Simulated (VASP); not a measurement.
# SiNi: structure and properties in VASP, part 3 of 8

How well does PBE + U reproduce what experiment finds for SiNi? The cell is relaxed first, and properties follow on it. The start is a cell from a database of measured crystal structures.

VASP 6.6.1; PBE, DFT+U (Ni d 4 eV), spin-polarised from a ferromagnetic start; plane waves and PAW (Si, Ni).

Still holding for the runs below: The k-mesh is coarse for a metal. A U on the itinerant d states of such a compound is hard to justify; it moves the bands at the Fermi level.

So far. Step 2 (Full relaxation (PBE + U)): It ends with a largest force of 0.009 eV/Å and a pressure of -0.08 GPa. The volume lies -2.6 % from that of the database's start, which holds the thermal and zero-point expansion of its experiment. The relaxed cell has a, b, c = 5.097, 3.330, 5.554 Å (conventional setting).

## (3) Second relaxation

A relaxation keeps the plane waves of the cell it began with, so it is repeated from the new cell, on a basis made for it.

INCAR

```
SYSTEM = SiNi
PREC = Accurate
ENCUT = 400
EDIFF = 1E-06
NELM = 100
ISMEAR = 0
SIGMA = 0.05
LREAL = .FALSE.
ALGO = Normal
GGA = PE
NBANDS = 43
ISPIN = 2
MAGMOM = 0 0 0 0 1 1 1 1
LDAU = .TRUE.
LDAUTYPE = 2
LDAUL = -1 2
LDAUU = 0 4
LDAUJ = 0 0
LDAUPRINT = 1
LASPH = .TRUE.
LMAXMIX = 4
LORBIT = 11
LWAVE = .FALSE.
LCHARG = .FALSE.
KPAR = 4
IBRION = 2
NSW = 60
ISIF = 3
EDIFFG = -0.01
```

POSCAR

```
SiNi
1.0
    5.0973192583      0.0000000000      0.0000000000
    0.0000000000      3.3296991100      0.0000000000
    0.0000000000      0.0000000000      5.5541322251
Si Ni
4 4
Direct
    0.3196370317      0.7500000000      0.0845919784
    0.1803629683      0.2500000000      0.5845919784
    0.8196370317      0.7500000000      0.4154080216
    0.6803629683      0.2500000000      0.9154080216
    0.0090184236      0.2500000000      0.1884898832
    0.4909815764      0.7500000000      0.6884898832
    0.5090184236      0.2500000000      0.3115101168
    0.9909815764      0.7500000000      0.8115101168
```

KPOINTS

```
Automatic mesh
0
Gamma
5 7 4
0 0 0
```

PAW data sets: Si and Ni (PBE family, release 64).

Launch:

```sh
> mpirun -np 4 vasp_std
```

Output:

```text
[... set-up lines as in an earlier step ...]
 entering main loop
       N       E                     dE             d eps       ncg     rms          rms(c)
DAV:   1     0.343531053411E+03    0.34353E+03   -0.19888E+04  6192   0.126E+03
DAV:   2    -0.977701954801E+01   -0.35331E+03   -0.33225E+03  6214   0.299E+02
DAV:   3    -0.401204974112E+02   -0.30343E+02   -0.29321E+02  6932   0.105E+02
DAV:   4    -0.408848928417E+02   -0.76440E+00   -0.76125E+00  7359   0.162E+01
DAV:   5    -0.409046216589E+02   -0.19729E-01   -0.19723E-01  7457   0.239E+00    0.248E+01
DAV:   6    -0.453017956919E+02   -0.43972E+01   -0.49911E+01  7112   0.110E+02    0.239E+01
DAV:   7    -0.379106696810E+02    0.73911E+01   -0.21214E+01  7204   0.733E+01    0.528E+00
DAV:   8    -0.380194059847E+02   -0.10874E+00   -0.16056E+00  8220   0.856E+00    0.341E+00
DAV:   9    -0.379626022159E+02    0.56804E-01   -0.20436E-01  7363   0.556E+00    0.109E+00
DAV:  10    -0.379658712364E+02   -0.32690E-02   -0.20145E-02  8877   0.155E+00    0.499E-01
DAV:  11    -0.379666448391E+02   -0.77360E-03   -0.38892E-03  8305   0.471E-01    0.228E-01
DAV:  12    -0.379669826984E+02   -0.33786E-03   -0.13499E-03  7645   0.495E-01    0.124E-01
DAV:  13    -0.379671040471E+02   -0.12135E-03   -0.32667E-04  7213   0.244E-01    0.336E-02
DAV:  14    -0.379671058362E+02   -0.17891E-05   -0.57114E-05  7200   0.668E-02    0.163E-02
DAV:  15    -0.379671057244E+02    0.11180E-06   -0.30142E-06  5285   0.161E-02
   1 F= -.37967106E+02 E0= -.37967091E+02  d E =-.379671E+02  mag=    -0.0004
 curvature:   0.00 expect dE= 0.000E+00 dE for cont linesearch  0.000E+00
 trial: gam= 0.00000 g(F)=  0.204E-04 g(S)=  0.895E-04 ort = 0.000E+00 (trialstep = 0.100E+01)
 search vector abs. value=  0.110E-03
 bond charge predicted
       N       E                     dE             d eps       ncg     rms          rms(c)
DAV:   1    -0.379686332923E+02   -0.15275E-02   -0.13942E-02  7075   0.142E+00    0.359E-01
DAV:   2    -0.379697383277E+02   -0.11050E-02   -0.18457E-02  7107   0.211E+00    0.397E-01
DAV:   3    -0.379671858230E+02    0.25525E-02   -0.68637E-03  7114   0.133E+00    0.597E-02
DAV:   4    -0.379671534876E+02    0.32335E-04   -0.19683E-04  6504   0.733E-02    0.181E-02
DAV:   5    -0.379671489138E+02    0.45737E-05   -0.10600E-05  8638   0.386E-02    0.632E-03
DAV:   6    -0.379671486601E+02    0.25377E-06   -0.19330E-06  4374   0.916E-03
   2 F= -.37967149E+02 E0= -.37967135E+02  d E =-.429357E-04  mag=     0.0000
 trial-energy change:   -0.000043  1 .order   -0.000021   -0.000110    0.000068
 step:   0.7551(harm=  0.6184)  dis= 0.00024  next Energy=   -37.967157 (dE=-0.509E-04)
 bond charge predicted
       N       E                     dE             d eps       ncg     rms          rms(c)
DAV:   1    -0.379672433653E+02   -0.94451E-04   -0.80044E-04  7072   0.339E-01    0.867E-02
DAV:   2    -0.379673048662E+02   -0.61501E-04   -0.10810E-03  7101   0.511E-01    0.959E-02
DAV:   3    -0.379671566342E+02    0.14823E-03   -0.40081E-04  7092   0.322E-01    0.148E-02
DAV:   4    -0.379671531549E+02    0.34793E-05   -0.11392E-05  6477   0.187E-02    0.416E-03
DAV:   5    -0.379671529775E+02    0.17739E-06   -0.47472E-07  3399   0.917E-03
   3 F= -.37967153E+02 E0= -.37967139E+02  d E =-.472532E-04  mag=     0.0000
 curvature:  -0.27 expect dE=-0.935E-05 dE for cont linesearch -0.331E-06
 trial: gam= 0.42134 g(F)=  0.186E-04 g(S)=  0.161E-04 ort =-0.116E-04 (trialstep = 0.951E+00)
 search vector abs. value=  0.444E-04
 reached required accuracy - stopping structural energy minimisation
```

Elapsed: 52 s, on 4 MPI ranks of AMD EPYC 9R45, shared host; peak memory 1.1 GiB; 3 min of CPU time.

OUTCAR, selected parts (step 3):

```text
  LATTYP: Found a simple orthorhombic cell.
 ALAT       =     3.3296991100
 B/A-ratio  =     1.5308648289
 C/A-ratio  =     1.6680582964

 Found     36 irreducible k-points:

   dimension x,y,z NGX =    36 NGY =   24 NGZ =   36
   dimension x,y,z NGXF=    72 NGYF=   48 NGZF=   72

   ENCUT  =  400.0 eV  29.40 Ry    5.42 a.u.   8.31  5.43  9.06*2*pi/ulx,y,z

   NELECT =      56.0000    total number of electrons

atom =   5  type =  2  l = 2

 onsite density matrix

spin component  1

  0.8657  0.0310  0.0000  0.0000  0.0000
  0.0310  0.8355  0.0000 -0.0000 -0.0000
  0.0000  0.0000  0.8818 -0.0206  0.0167
  0.0000 -0.0000 -0.0206  0.8755 -0.0176
  0.0000 -0.0000  0.0167 -0.0176  0.8910

spin component  2

 occupancies and eigenvectors

  o =  0.8162  v = -0.5304  0.8478  0.0000  0.0000  0.0000  0.0000  0.0000  0.0000  0.0000  0.0000      0.0000  0.0000  0.0000  0.0000  0.0000  0.0000  0.0000  0.0000  0.0000  0.0000
  o =  0.8162  v =  0.0000  0.0000  0.0000  0.0000  0.0000 -0.5304  0.8478  0.0000  0.0000  0.0000      0.0000  0.0000  0.0000  0.0000  0.0000  0.0000  0.0000  0.0000  0.0000  0.0000
  o =  0.8575  v =  0.0000  0.0000  0.0000  0.0000  0.0000  0.0000 -0.0000  0.5918  0.7966  0.1234      0.0000  0.0000  0.0000  0.0000  0.0000  0.0000  0.0000  0.0000  0.0000  0.0000
  o =  0.8575  v =  0.0000 -0.0000  0.5918  0.7966  0.1234  0.0000  0.0000  0.0000  0.0000  0.0000      0.0000  0.0000  0.0000  0.0000  0.0000  0.0000  0.0000  0.0000  0.0000  0.0000
  o =  0.8710  v =  0.0000 -0.0000 -0.5764  0.3112  0.7556  0.0000  0.0000  0.0000  0.0000  0.0000      0.0000  0.0000  0.0000  0.0000  0.0000  0.0000  0.0000  0.0000  0.0000  0.0000
  o =  0.8710  v =  0.0000  0.0000  0.0000  0.0000  0.0000  0.0000 -0.0000 -0.5764  0.3112  0.7556      0.0000  0.0000  0.0000  0.0000  0.0000  0.0000  0.0000  0.0000  0.0000  0.0000
  o =  0.8850  v =  0.0000  0.0000  0.0000  0.0000  0.0000 -0.8478 -0.5304 -0.0000 -0.0000 -0.0000      0.0000  0.0000  0.0000  0.0000  0.0000  0.0000  0.0000  0.0000  0.0000  0.0000
  o =  0.8850  v = -0.8478 -0.5304 -0.0000 -0.0000 -0.0000  0.0000  0.0000  0.0000  0.0000  0.0000      0.0000  0.0000  0.0000  0.0000  0.0000  0.0000  0.0000  0.0000  0.0000  0.0000
  o =  0.9198  v =  0.0000  0.0000  0.0000  0.0000  0.0000  0.0000  0.0000 -0.5635  0.5183 -0.6433      0.0000  0.0000  0.0000  0.0000  0.0000  0.0000  0.0000  0.0000  0.0000  0.0000
  o =  0.9198  v =  0.0000  0.0000 -0.5635  0.5183 -0.6433  0.0000  0.0000  0.0000  0.0000  0.0000      0.0000  0.0000  0.0000  0.0000  0.0000  0.0000  0.0000  0.0000  0.0000  0.0000

atom =   6  type =  2  l = 2

 onsite density matrix

spin component  1

  0.8657 -0.0310 -0.0000  0.0000 -0.0000
 -0.0310  0.8355 -0.0000 -0.0000 -0.0000
 -0.0000 -0.0000  0.8818  0.0206  0.0167
  0.0000 -0.0000  0.0206  0.8755  0.0176
 -0.0000 -0.0000  0.0167  0.0176  0.8910

spin component  2

 occupancies and eigenvectors

  o =  0.8162  v =  0.5304  0.8478  0.0000 -0.0000  0.0000  0.0000  0.0000  0.0000  0.0000  0.0000      0.0000  0.0000  0.0000  0.0000  0.0000  0.0000  0.0000  0.0000  0.0000  0.0000
  o =  0.8162  v =  0.0000  0.0000  0.0000  0.0000  0.0000  0.5304  0.8478  0.0000 -0.0000  0.0000      0.0000  0.0000  0.0000  0.0000  0.0000  0.0000  0.0000  0.0000  0.0000  0.0000
  o =  0.8575  v =  0.0000  0.0000  0.0000  0.0000  0.0000  0.0000  0.0000 -0.5918  0.7966 -0.1234      0.0000  0.0000  0.0000  0.0000  0.0000  0.0000  0.0000  0.0000  0.0000  0.0000
  o =  0.8575  v =  0.0000  0.0000 -0.5918  0.7966 -0.1234  0.0000  0.0000  0.0000  0.0000  0.0000      0.0000  0.0000  0.0000  0.0000  0.0000  0.0000  0.0000  0.0000  0.0000  0.0000
  o =  0.8710  v =  0.0000  0.0000  0.5764  0.3112 -0.7556  0.0000  0.0000  0.0000  0.0000  0.0000      0.0000  0.0000  0.0000  0.0000  0.0000  0.0000  0.0000  0.0000  0.0000  0.0000
  o =  0.8710  v =  0.0000  0.0000  0.0000  0.0000  0.0000  0.0000  0.0000  0.5764  0.3112 -0.7556      0.0000  0.0000  0.0000  0.0000  0.0000  0.0000  0.0000  0.0000  0.0000  0.0000
  o =  0.8850  v =  0.0000  0.0000  0.0000  0.0000  0.0000 -0.8478  0.5304  0.0000 -0.0000  0.0000      0.0000  0.0000  0.0000  0.0000  0.0000  0.0000  0.0000  0.0000  0.0000  0.0000
  o =  0.8850  v = -0.8478  0.5304  0.0000 -0.0000  0.0000  0.0000  0.0000  0.0000  0.0000  0.0000      0.0000  0.0000  0.0000  0.0000  0.0000  0.0000  0.0000  0.0000  0.0000  0.0000
  o =  0.9198  v =  0.0000  0.0000  0.0000  0.0000  0.0000  0.0000 -0.0000  0.5635  0.5183  0.6433      0.0000  0.0000  0.0000  0.0000  0.0000  0.0000  0.0000  0.0000  0.0000  0.0000
  o =  0.9198  v =  0.0000 -0.0000  0.5635  0.5183  0.6433  0.0000  0.0000  0.0000  0.0000  0.0000      0.0000  0.0000  0.0000  0.0000  0.0000  0.0000  0.0000  0.0000  0.0000  0.0000

atom =   7  type =  2  l = 2

 onsite density matrix

spin component  1

  0.8657 -0.0310 -0.0000  0.0000 -0.0000
 -0.0310  0.8355 -0.0000 -0.0000  0.0000
 -0.0000 -0.0000  0.8818  0.0206  0.0167
  0.0000 -0.0000  0.0206  0.8755  0.0176
 -0.0000  0.0000  0.0167  0.0176  0.8910

spin component  2

 occupancies and eigenvectors

atom =   8  type =  2  l = 2

 onsite density matrix

spin component  1

  0.8657  0.0310 -0.0000  0.0000  0.0000
  0.0310  0.8355  0.0000 -0.0000  0.0000
 -0.0000  0.0000  0.8818 -0.0206  0.0167
  0.0000 -0.0000 -0.0206  0.8755 -0.0176
  0.0000  0.0000  0.0167 -0.0176  0.8910

[...]
o =  0.8575  v =  0.0000  0.0000  0.0000  0.0000  0.0000  0.0000 -0.0000 -0.5918 -0.7966 -0.1234      0.0000  0.0000  0.0000  0.0000  0.0000  0.0000  0.0000  0.0000  0.0000  0.0000
  o =  0.8575  v =  0.0000 -0.0000 -0.5918 -0.7966 -0.1234  0.0000  0.0000  0.0000  0.0000  0.0000      0.0000  0.0000  0.0000  0.0000  0.0000  0.0000  0.0000  0.0000  0.0000  0.0000
  o =  0.8710  v =  0.0000 -0.0000 -0.5764  0.3112  0.7556  0.0000  0.0000  0.0000  0.0000  0.0000      0.0000  0.0000  0.0000  0.0000  0.0000  0.0000  0.0000  0.0000  0.0000  0.0000
  o =  0.8710  v =  0.0000  0.0000  0.0000  0.0000  0.0000  0.0000 -0.0000 -0.5764  0.3112  0.7556      0.0000  0.0000  0.0000  0.0000  0.0000  0.0000  0.0000  0.0000  0.0000  0.0000
  o =  0.8850  v =  0.0000  0.0000  0.0000  0.0000  0.0000 -0.8478 -0.5304  0.0000 -0.0000 -0.0000      0.0000  0.0000  0.0000  0.0000  0.0000  0.0000  0.0000  0.0000  0.0000  0.0000
  o =  0.8850  v = -0.8478 -0.5304  0.0000 -0.0000 -0.0000  0.0000  0.0000  0.0000  0.0000  0.0000      0.0000  0.0000  0.0000  0.0000  0.0000  0.0000  0.0000  0.0000  0.0000  0.0000
  o =  0.9198  v =  0.0000  0.0000  0.0000  0.0000  0.0000  0.0000 -0.0000  0.5635 -0.5183  0.6433      0.0000  0.0000  0.0000  0.0000  0.0000  0.0000  0.0000  0.0000  0.0000  0.0000
  o =  0.9198  v =  0.0000 -0.0000  0.5635 -0.5183  0.6433  0.0000  0.0000  0.0000  0.0000  0.0000      0.0000  0.0000  0.0000  0.0000  0.0000  0.0000  0.0000  0.0000  0.0000  0.0000

 E-fermi :  10.4896

 spin component 1
 k-point     1 :       0.0000    0.0000    0.0000
  band No.  band energies     occupation
    ...
     24       8.0922      1.00000
     25       8.5229      1.00000
     26       9.1204      1.00000
     27       9.3455      1.00000
     28       9.6215      1.00000
     29      11.1654      0.00000
     30      11.7607      0.00000
     31      14.0756      0.00000
     32      14.7040      0.00000
     33      14.7107      0.00000
    ...

 k-point     2 :       0.2000    0.0000    0.0000
  band No.  band energies     occupation
    ...
     24       8.1486      1.00000
     25       8.3151      1.00000
     26       8.7771      1.00000
     27       9.5265      1.00000
     28      10.1059      1.00000
     29      12.2928      0.00000
     30      12.3182      0.00000
     31      13.6415      0.00000
     32      14.6989      0.00000
     33      14.9255      0.00000
    ...

 k-point     3 :       0.4000    0.0000    0.0000
  band No.  band energies     occupation
    ...
     22       7.8207      1.00000
     23       8.1116      1.00000
     24       8.1266      1.00000
     25       8.1528      1.00000
     26       8.3029      1.00000
     27      10.7331      0.00000
     28      11.1708      0.00000
     29      12.4637      0.00000
     30      12.5077      0.00000
     31      14.2613      0.00000
    ...

 k-point     4 :       0.0000    0.1429    0.0000
  band No.  band energies     occupation
    ...
     24       8.1704      1.00000
     25       8.7680      1.00000
     26       9.0196      1.00000
     27       9.1474      1.00000
     28       9.5128      1.00000
     29      11.1509      0.00000
     30      11.9596      0.00000
     31      12.2761      0.00000
     32      13.1681      0.00000
     33      14.4105      0.00000
    ...

  Total        0.0305813      0.0405586      0.0096561      0.0000000      0.0000000      0.0000000
  in kB        0.5202456      0.6899796      0.1642682      0.0000000      0.0000000      0.0000000
  external PRESSURE =       0.4581645 kB  Pullay stress =       0.0000000 kB

  energy-cutoff  :      400.00
  volume of cell :       94.18
      direct lattice vectors                 reciprocal lattice vectors
     5.095730651 -0.000000000  0.000000000     0.196242711  0.000000000  0.000000000
     0.000000000  3.328969902  0.000000000     0.000000000  0.300393224  0.000000000
     0.000000000  0.000000000  5.551893234     0.000000000  0.000000000  0.180118737

 POSITION                                       TOTAL-FORCE (eV/Angst)
 -----------------------------------------------------------------------------------
      1.62903      2.49673      0.46987         0.005421     -0.000000      0.006199
      0.91884      0.83224      3.24582        -0.005421      0.000000      0.006199
      4.17689      2.49673      2.30607         0.005421     -0.000000     -0.006199
      3.46670      0.83224      5.08202        -0.005421      0.000000     -0.006199
      0.04581      0.83224      1.04639        -0.001335      0.000000     -0.005160
      2.50206      2.49673      3.82233         0.001335     -0.000000     -0.005160
      2.59367      0.83224      1.72956        -0.001335      0.000000      0.005160
      5.04992      2.49673      4.50551         0.001335     -0.000000      0.005160
 -----------------------------------------------------------------------------------
    total drift:                                0.000000      0.000000     -0.000000

  FREE ENERGIE OF THE ION-ELECTRON SYSTEM (eV)
  ---------------------------------------------------
  free  energy   TOTEN  =       -37.9671529775 eV

  energy  without entropy=      -37.9671246906  energy(sigma->0) =      -37.96713883

 total charge
# of ion       s       p       d       tot
------------------------------------------
    1        0.764   0.848   0.000   1.612
    2        0.764   0.848   0.000   1.612
    3        0.764   0.848   0.000   1.612
    4        0.764   0.848   0.000   1.612
    5        0.497   0.639   8.663   9.799
    6        0.497   0.639   8.663   9.799
    7        0.497   0.639   8.663   9.799
    8        0.497   0.639   8.663   9.799
--------------------------------------------------
tot          5.042   5.947  34.652  45.641

 magnetization (x)
# of ion       s       p       d       tot
------------------------------------------
    1        0.000   0.000   0.000   0.000
    2        0.000   0.000   0.000   0.000
    3        0.000   0.000   0.000   0.000
    4        0.000   0.000   0.000   0.000
    5       -0.000  -0.000   0.000   0.000
    6       -0.000  -0.000   0.000   0.000
    7       -0.000  -0.000   0.000   0.000
    8       -0.000  -0.000   0.000   0.000
--------------------------------------------------
tot          0.000   0.000   0.000   0.000

[... 5 parts as in an earlier step ...]

[... 5 further parts left out ...]
```

Little changed from the start: no atom moved by 0.005 Å and no cell edge by 0.1 %.

This step gave:

- free energy (TOTEN): -37.97 eV
- Fermi energy: 10.49 eV
- pressure: 0.04582 GPa
- SCF cycles over all ionic steps: 26

It ends with a largest force of 0.008 eV/Å and a pressure of 0.05 GPa. The volume moved by only 0.09 %, so the volume is settled.

(Continued in part 4 of 8.)

[Lines on the potential files, build, host, timing and source positions are cut from VASP's logs without a mark.]

[Logs are printed without paths, hosts, clocks, repeated set-up lines and the standing remarks that a program may print on its own settings, such as how far it seeks lower states.]

[Hosts, paths, dates, database ids (printed as entryN), source tags and the programs' standing remarks are cut or masked in the printed files.]

[A measured line is paired with the nearest computed mode of its activity, which favours agreement.]

[In band tables of VASP the shares of atoms and orbitals are scaled to a sum of 1 inside the atoms' spheres.]
